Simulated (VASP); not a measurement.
# TeAs (R-3m) in VASP: notebook, part 2 of 2

VASP 6.6.1. Earlier steps stand in the parts before.

### Step 3. Single point, PBEsol

INCAR reads:

```
SYSTEM = TeAs
  PREC = Accurate
  ENCUT = 520
  EDIFF = 1E-7
  ISMEAR = 0
  SIGMA = 0.15
  LREAL = .False.
  LASPH = .True.
  NELM = 80
  ALGO = Normal
  ISIF = 2
  LWAVE = .False.
  LCHARG = .True.
  GGA = PS
  LELF = .True.
  LVHAR = .True.
  NBANDS = 12
```

KPOINTS reads:

```
regular mesh
0
Gamma
  16 16 16
  0 0 0
```

POSCAR reads:

```
TeAs
1.0
    0.3723575425      3.1650391112      3.1650391112
    3.1650391112      0.3723575425      3.1650391112
    3.1650391112      3.1650391112      0.3723575425
Te As
1 1
Direct
    0.5000000000      0.5000000000      0.5000000000
    0.0000000000      0.0000000000      0.0000000000
```

Potentials or basis: VASP PAW PBE potentials, release 64 (Te, As).

Started as:

```bash
$ cat potpaw_PBE.64/Te/POTCAR potpaw_PBE.64/As/POTCAR > POTCAR
$ mpirun -np 1 vasp_std > vasp.out
```

OUTCAR:

```text
SYSTEM = TeAs
   PREC = Accurate
   ENCUT = 520
   EDIFF = 1E-7
   ISMEAR = 0
   LREAL = .False.
   LASPH = .True.
   NELM = 80
   ISIF = 2
   GGA = PS

 ion  position               nearest neighbor table
   1  0.500  0.500  0.500-   2 2.99   2 2.99   2 2.99   2 2.99   2 2.99   2 2.99
   2  0.000  0.000  0.000-   1 2.99   1 2.99   1 2.99   1 2.99   1 2.99   1 2.99

  LATTYP: Found a trigonal (rhomboedric) cell.
 ALAT       =     4.4915025649
 COS(alpha) =     0.6134020619

  Lattice vectors:

 A1 = (   0.3723575425,   3.1650391112,   3.1650391112)
 A2 = (   3.1650391112,   0.3723575425,   3.1650391112)
 A3 = (   3.1650391112,   3.1650391112,   0.3723575425)

Analysis of symmetry for initial positions (statically):
=====================================================================
 Subroutine PRICEL returns:
 Original cell was already a primitive cell.

 Routine SETGRP: Setting up the symmetry group for a
 trigonal (rhombohedral) supercell.

 Subroutine GETGRP returns: Found 12 space group operations
 (whereof 12 operations were pure point group operations)
 out of a pool of 12 trial point group operations.

[... 176 lines left out ...]
      5       4.5475      2.00000
      6       8.4277      0.00000
      7       8.4277      0.00000
      8       9.3106      0.00000
      9      10.2830      0.00000
     10      12.1052      0.00000
     11      12.1052      0.00000
     12      13.5095      0.00000
[... 331 lines left out ...]
 k-point    24 :      -0.0625    0.0625    0.0000
  band No.  band energies     occupation
      1      -7.7806      2.00000
      2      -1.3424      2.00000
      3       2.4487      2.00000
      4       4.4188      2.00000
      5       4.4501      2.00000
      6       7.7080      0.00000
      7       7.9902      0.00000
      8       8.9903      0.00000
      9      10.6928      0.00000
     10      11.5724      0.00000
     11      12.5506      0.00000
     12      13.7722      0.00000

 [... further k-points ...]

------------------------ aborting loop because EDIFF is reached ----------------------------------------

  FORCE on cell =-STRESS in cart. coord.  units (eV):
  Direction    XX          YY          ZZ          XY          YZ          ZX
  --------------------------------------------------------------------------------------
  -------------------------------------------------------------------------------------
  Total       -1.2195314     -1.2195314     -1.2195314     -0.5368864     -0.5368864     -0.5368864
  in kB      -37.3790349    -37.3790349    -37.3790349    -16.4557437    -16.4557437    -16.4557437
  external PRESSURE =     -37.3790349 kB  Pullay stress =       0.0000000 kB

 VOLUME and BASIS-vectors are now :
 -----------------------------------------------------------------------------
  energy-cutoff  :      520.00
  volume of cell :       52.27
      direct lattice vectors                 reciprocal lattice vectors
     0.372357543  3.165039111  3.165039111    -0.188986021  0.169092756  0.169092756
     3.165039111  0.372357543  3.165039111     0.169092756 -0.188986021  0.169092756
     3.165039111  3.165039111  0.372357543     0.169092756  0.169092756 -0.188986021

 POSITION                                       TOTAL-FORCE (eV/Angst)
 -----------------------------------------------------------------------------------
      3.35122      3.35122      3.35122         0.000000      0.000000      0.000000
      0.00000      0.00000      0.00000         0.000000     -0.000000     -0.000000
 -----------------------------------------------------------------------------------
    total drift:                                0.000000      0.000000      0.000000

  FREE ENERGIE OF THE ION-ELECTRON SYSTEM (eV)
  ---------------------------------------------------
  free  energy   TOTEN  =        -8.3928939753 eV

  energy  without entropy=       -8.3799357710  energy(sigma->0) =       -8.38641487
```

stdout:

```text
POSCAR found type information on POSCAR TeAs
 POSCAR found :  2 types and       2 ions
 scaLAPACK will be used
 -----------------------------------------------------------------------------
|                                                                             |
|                                                                             |
|     You enforced a specific xc type in the INCAR file but a different       |
|     I HOPE YOU KNOW WHAT YOU ARE DOING!                                     |
|                                                                             |
 -----------------------------------------------------------------------------

 LDA part: xc-table for (Slater+PW92), standard interpolation
 POSCAR, INCAR and KPOINTS ok, starting setup
 FFT: planning ... GRIDC
 FFT: planning ... GRID_SOFT
 FFT: planning ... GRID
 WAVECAR not read
 entering main loop
```

It took 4 min on 1 thread of Intel Xeon Platinum 8375C at 2.90GHz (Ice Lake), shared host; peak memory 0.43 GiB.

What came out:

```
Free energy            : -8.3929 eV
Pressure               : -3.7 GPa
Band gap on the k mesh : zero (an odd number of electrons rules out a gap without spin polarisation)
```

Levels at points of the mesh, in eV from the Fermi level:
```csv
k point,band 1,band 2,band 3,band 4,band 5,band 6,band 7,band 8,band 9,band 10
"(0.00, 0.00, 0.00)",-14.05,-7.27,-3.79,-1.60,-1.60,2.28,2.28,3.16,4.14,5.96
"(0.50, 0.00, 0.00)",-11.53,-11.00,-2.49,-1.89,-1.34,-1.25,-0.83,-0.63,6.99,7.21
"(0.50, 0.50, 0.00)",-11.75,-9.42,-6.28,-4.83,-3.49,2.43,3.64,4.14,4.96,8.88
"(0.50, 0.50, 0.50)",-12.15,-11.53,-0.69,-0.69,-0.29,-0.29,-0.24,0.50,7.57,7.87
```

Caveat: the cell stands under tension; the PAW data sets were made with another functional, which shifts forces and pressure a little; spin-orbit coupling is left out, which moves the levels of the heavy elements.
